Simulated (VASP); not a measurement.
# CsRb2ScCl6 (Fm-3m) in VASP: further runs, part 2 of 2

VASP 6.6.1. The steps go on from the part before.

## Step 3: Single point, r2SCAN (38.09 Å³/atom)

This run uses another cell than the first one, of 38.09 Å³/atom.

POSCAR

```
CsRb2ScCl6
1.0
    0.0000000000      5.7536517138      5.7536517138
    5.7536517138      0.0000000000      5.7536517138
    5.7536517138      5.7536517138      0.0000000000
Cs Rb Sc Cl
1 2 1 6
Direct
    0.5000000000      0.5000000000      0.5000000000
    0.7500000000      0.7500000000      0.7500000000
    0.2500000000      0.2500000000      0.2500000000
    0.0000000000      0.0000000000      0.0000000000
    0.7833477133      0.2166522867      0.2166522867
    0.2166522867      0.2166522867      0.7833477133
    0.2166522867      0.7833477133      0.7833477133
    0.2166522867      0.7833477133      0.2166522867
    0.7833477133      0.2166522867      0.7833477133
    0.7833477133      0.7833477133      0.2166522867
```

INCAR.step1

```
PREC = Accurate
ENCUT = 520
ISMEAR = 0
SIGMA = 0.02
LREAL = F
LASPH = T
NELM = 80
NBANDS = 51
GGA = PE
ALGO = Normal
EDIFF = 1E-4
LWAVE = T
LCHARG = F
```

INCAR.step2

```
PREC = Accurate
ENCUT = 520
EDIFF = 1E-6
ISMEAR = 0
SIGMA = 0.02
LREAL = F
LASPH = T
NELM = 80
ALGO = Normal
ISIF = 2
LWAVE = F
LCHARG = T
METAGGA = R2SCAN
LMIXTAU = T
LELF = T
LVHAR = T
NBANDS = 51
ISTART = 1
```

KPOINTS

```
regular mesh
0
Gamma
  4 4 4
```

Potentials or basis: VASP PAW PBE potentials, release 64 (Cs_sv, Rb_sv, Sc_sv, Cl).

On the command line:

```sh
> cat potpaw_PBE.64/Cs_sv/POTCAR potpaw_PBE.64/Rb_sv/POTCAR potpaw_PBE.64/Sc_sv/POTCAR potpaw_PBE.64/Cl/POTCAR > POTCAR
> cp INCAR.step1 INCAR
> mpirun -np 1 vasp_std > vasp.out
> cp INCAR.step2 INCAR
> mpirun -np 1 vasp_std > vasp.out
```

OUTCAR:

```text
PREC = Accurate
   ENCUT = 520
   EDIFF = 1E-6
   ISMEAR = 0
   LREAL = F
   LASPH = T
   NELM = 80
   ISIF = 2
   METAGGA = R2SCAN
   ISTART = 1

 ion  position               nearest neighbor table
   1  0.500  0.500  0.500-
   2  0.750  0.750  0.750-   7 4.09   9 4.09  10 4.09   5 4.09   8 4.09  10 4.09   5 4.09   6 4.09
                             9 4.09   6 4.09   7 4.09   8 4.09   3 5.75   3 5.75   3 5.75   3 5.75
   3  0.250  0.250  0.250-   5 4.09   9 4.09  10 4.09   7 4.09   8 4.09  10 4.09   6 4.09   7 4.09
                             9 4.09   5 4.09   6 4.09   8 4.09   2 5.75   2 5.75   2 5.75   2 5.75
   4  0.000  0.000  0.000-   5 2.49   6 2.49   7 2.49   8 2.49   9 2.49  10 2.49
   5  0.783  0.217  0.217-   4 2.49   2 4.09   3 4.09   2 4.09   3 4.09
[... 638 lines left out ...]
 VOLUME and BASIS-vectors are now :
 -----------------------------------------------------------------------------
  energy-cutoff  :      520.00
  volume of cell :      380.94
      direct lattice vectors                 reciprocal lattice vectors
     0.000000000  5.753651714  5.753651714    -0.086901332  0.086901332  0.086901332
     5.753651714  0.000000000  5.753651714     0.086901332 -0.086901332  0.086901332
     5.753651714  5.753651714  0.000000000     0.086901332  0.086901332 -0.086901332

 POSITION                                       TOTAL-FORCE (eV/Angst)
 -----------------------------------------------------------------------------------
      5.75365      5.75365      5.75365        -0.000000     -0.000000      0.000000
      8.63048      8.63048      8.63048        -0.000000      0.000000      0.000000
      2.87683      2.87683      2.87683        -0.000000      0.000000      0.000000
      0.00000      0.00000      0.00000        -0.000000      0.000000      0.000000
      2.49308      5.75365      5.75365         0.022207      0.000000      0.000000
      5.75365      5.75365      2.49308        -0.000000      0.000000      0.022207
      9.01422      5.75365      5.75365        -0.022207      0.000000      0.000000
      5.75365      2.49308      5.75365        -0.000000      0.022207      0.000000
      5.75365      9.01422      5.75365        -0.000000     -0.022207      0.000000
      5.75365      5.75365      9.01422        -0.000000      0.000000     -0.022207
 -----------------------------------------------------------------------------------
    total drift:                               -0.000000     -0.000000     -0.000000

  FREE ENERGIE OF THE ION-ELECTRON SYSTEM (eV)
  ---------------------------------------------------
  free  energy   TOTEN  =      -123.3149590945 eV

  energy  without entropy=     -123.3149590945  energy(sigma->0) =     -123.31495909
```

OSZICAR.step1:

```text
N       E                     dE             d eps       ncg     rms          rms(c)
DAV:   1     0.806535843131E+03    0.80654E+03   -0.31602E+04   816   0.134E+03
DAV:   2     0.568626044941E+02   -0.74967E+03   -0.73142E+03  1032   0.321E+02
DAV:   3    -0.408331374292E+02   -0.97696E+02   -0.97006E+02  1296   0.128E+02
DAV:   4    -0.438561880568E+02   -0.30231E+01   -0.30149E+01  1104   0.232E+01
DAV:   5    -0.440375817221E+02   -0.18139E+00   -0.18133E+00  1376   0.528E+00    0.104E+01
DAV:   6    -0.403886860191E+02    0.36489E+01   -0.79095E+00  1144   0.148E+01    0.578E+00
DAV:   7    -0.401654904795E+02    0.22320E+00   -0.10176E+00  1144   0.392E+00    0.343E+00
DAV:   8    -0.401257595051E+02    0.39731E-01   -0.29360E-01  1040   0.263E+00    0.709E-01
DAV:   9    -0.401177676320E+02    0.79919E-02   -0.82159E-02  1152   0.186E+00    0.543E-01
DAV:  10    -0.401182141747E+02   -0.44654E-03   -0.20301E-02  1160   0.111E+00    0.337E-01
DAV:  11    -0.401166578736E+02    0.15563E-02   -0.13067E-02  1088   0.736E-01    0.157E-01
DAV:  12    -0.401169895640E+02   -0.33169E-03   -0.17154E-03  1224   0.158E-01    0.131E-01
DAV:  13    -0.401167212101E+02    0.26835E-03   -0.12320E-03  1064   0.218E-01    0.382E-02
DAV:  14    -0.401167237027E+02   -0.24925E-05   -0.16061E-04   720   0.701E-02
   1 F= -.40116724E+02 E0= -.40116724E+02  d E =-.298650E-34
```

Wall time 7.1 min (1 thread of Intel Xeon 6975P-C (Granite Rapids), shared host); peak memory 0.73 GiB.

Results:

| Property | Result |
| --- | --- |
| Free energy | -123.3150 eV |
| Pressure | -0.4 GPa |
| Largest force | 0.022 eV/Å |
| Band gap on the k mesh | 4.63 eV (least direct gap 4.64 eV) |

Forces in eV/Å, atoms in the order of the input:
```
Cs   0.000  0.000  0.000
Rb   0.000  0.000  0.000
Rb   0.000  0.000  0.000
Sc   0.000  0.000  0.000
Cl   0.022  0.000  0.000
Cl   0.000  0.000  0.022
Cl  -0.022  0.000  0.000
Cl   0.000  0.022  0.000
Cl   0.000 -0.022  0.000
Cl   0.000  0.000 -0.022
```

Levels at points of the mesh, in eV from the valence-band top:
```tsv
k point	band 37	band 38	band 39	band 40	band 41	band 42	band 43	band 44
(0.00, 0.00, 0.00)	-0.29	0.00	0.00	0.00	4.65	4.65	4.65	5.17
(0.50, 0.00, 0.00)	-0.41	-0.11	-0.11	-0.08	4.74	4.80	4.80	6.31
(0.50, 0.50, 0.00)	-0.32	-0.25	-0.25	-0.01	4.63	4.88	4.88	5.91
```

Caveat: the PAW data sets were made with another functional, which shifts forces and pressure a little; spin-orbit coupling is left out, which moves the levels of the heavy elements. A k mesh can miss the band edges.

## Step 4: Single point, r2SCAN (39.20 Å³/atom)

This run uses another cell than the first one, of 39.20 Å³/atom.

POSCAR

```
CsRb2ScCl6
1.0
    0.0000000000      5.8089786820      5.8089786820
    5.8089786820      0.0000000000      5.8089786820
    5.8089786820      5.8089786820      0.0000000000
Cs Rb Sc Cl
1 2 1 6
Direct
    0.5000000000      0.5000000000      0.5000000000
    0.7500000000      0.7500000000      0.7500000000
    0.2500000000      0.2500000000      0.2500000000
    0.0000000000      0.0000000000      0.0000000000
    0.7846030263      0.2153969737      0.2153969737
    0.2153969737      0.2153969737      0.7846030263
    0.2153969737      0.7846030263      0.7846030263
    0.2153969737      0.7846030263      0.2153969737
    0.7846030263      0.2153969737      0.7846030263
    0.7846030263      0.7846030263      0.2153969737
```

INCAR.step1

```
SYSTEM = CsRb2ScCl6
PREC = Accurate
ENCUT = 520
ISMEAR = 0
SIGMA = 0.02
LREAL = .False.
LASPH = .True.
NELM = 100
NBANDS = 51
GGA = PE
ALGO = Normal
EDIFF = 1E-4
LWAVE = .True.
LCHARG = .False.
```

INCAR.step2

```
SYSTEM = CsRb2ScCl6
PREC = Accurate
ENCUT = 520
EDIFF = 1E-7
ISMEAR = 0
SIGMA = 0.02
LREAL = .False.
LASPH = .True.
NELM = 100
ALGO = Normal
ISIF = 2
LWAVE = .False.
LCHARG = .False.
METAGGA = R2SCAN
LMIXTAU = .True.
NBANDS = 51
ISTART = 1
```

KPOINTS

```
regular mesh
0
Gamma
  4 4 4
  0 0 0
```

On the command line:

```sh
> cat potpaw_PBE.64/Cs_sv/POTCAR potpaw_PBE.64/Rb_sv/POTCAR potpaw_PBE.64/Sc_sv/POTCAR potpaw_PBE.64/Cl/POTCAR > POTCAR
> cp INCAR.step1 INCAR
> mpirun -np 1 vasp_std > vasp.out
> cp INCAR.step2 INCAR
> mpirun -np 1 vasp_std > vasp.out
```

It took 9 min on 1 thread of Intel Xeon 6975P-C (Granite Rapids), shared host; peak memory 0.73 GiB.

Results (log left out):

```yaml
Free_energy: -123.2726 eV
Pressure: -0.8 GPa
Largest_force: 0.022 eV/Å
Band_gap_on_the_k_mesh: 4.60 eV (least direct gap 4.60 eV)
```

Forces on the atoms (eV/Å):
```
Cs   0.000  0.000  0.000
Rb   0.000  0.000  0.000
Rb   0.000  0.000  0.000
Sc   0.000  0.000  0.000
Cl   0.022  0.000  0.000
Cl   0.000  0.000  0.022
Cl  -0.022  0.000  0.000
Cl   0.000  0.022  0.000
Cl   0.000 -0.022  0.000
Cl   0.000  0.000 -0.022
```

Levels at points of the mesh, in eV from the valence-band top:
```tsv
k point	band 37	band 38	band 39	band 40	band 41	band 42	band 43	band 44
(0.00, 0.00, 0.00)	-0.30	0.00	0.00	0.00	4.62	4.62	4.62	5.10
(0.50, 0.00, 0.00)	-0.40	-0.10	-0.10	-0.07	4.70	4.76	4.76	6.22
(0.50, 0.50, 0.00)	-0.33	-0.23	-0.23	-0.01	4.60	4.83	4.83	5.83
```

Caveat: the PAW data sets were made with another functional, which shifts forces and pressure a little; spin-orbit coupling is left out, which moves the levels of the heavy elements.

## Step 5: The runs side by side

```csv
cell,gap on the mesh (eV),pressure (GPa),largest force (eV/Å)
"a = 8.057 Å, angles 60.0°, 10 atoms, atomic positions A",4.67,0.0,0.02
"a = 8.137 Å, angles 60.0°, 10 atoms, atomic positions B",4.63,-0.4,0.02
"a = 8.215 Å, angles 60.0°, 10 atoms, atomic positions C",4.60,-0.8,0.02
```

Alike in all rows: task single point; level r2SCAN; potentials or basis VASP PAW PBE potentials, release 64 (Cs_sv, Rb_sv, Sc_sv, Cl); no spin polarisation; k mesh 4 × 4 × 4; cutoff (eV) 520; smearing gaussian 0.02 eV.

Caveats: the PAW data sets were made with another functional, which shifts forces and pressure a little; spin-orbit coupling is left out, which moves the levels of the heavy elements.

Absolute energies hang on the potentials; compare differences alone.
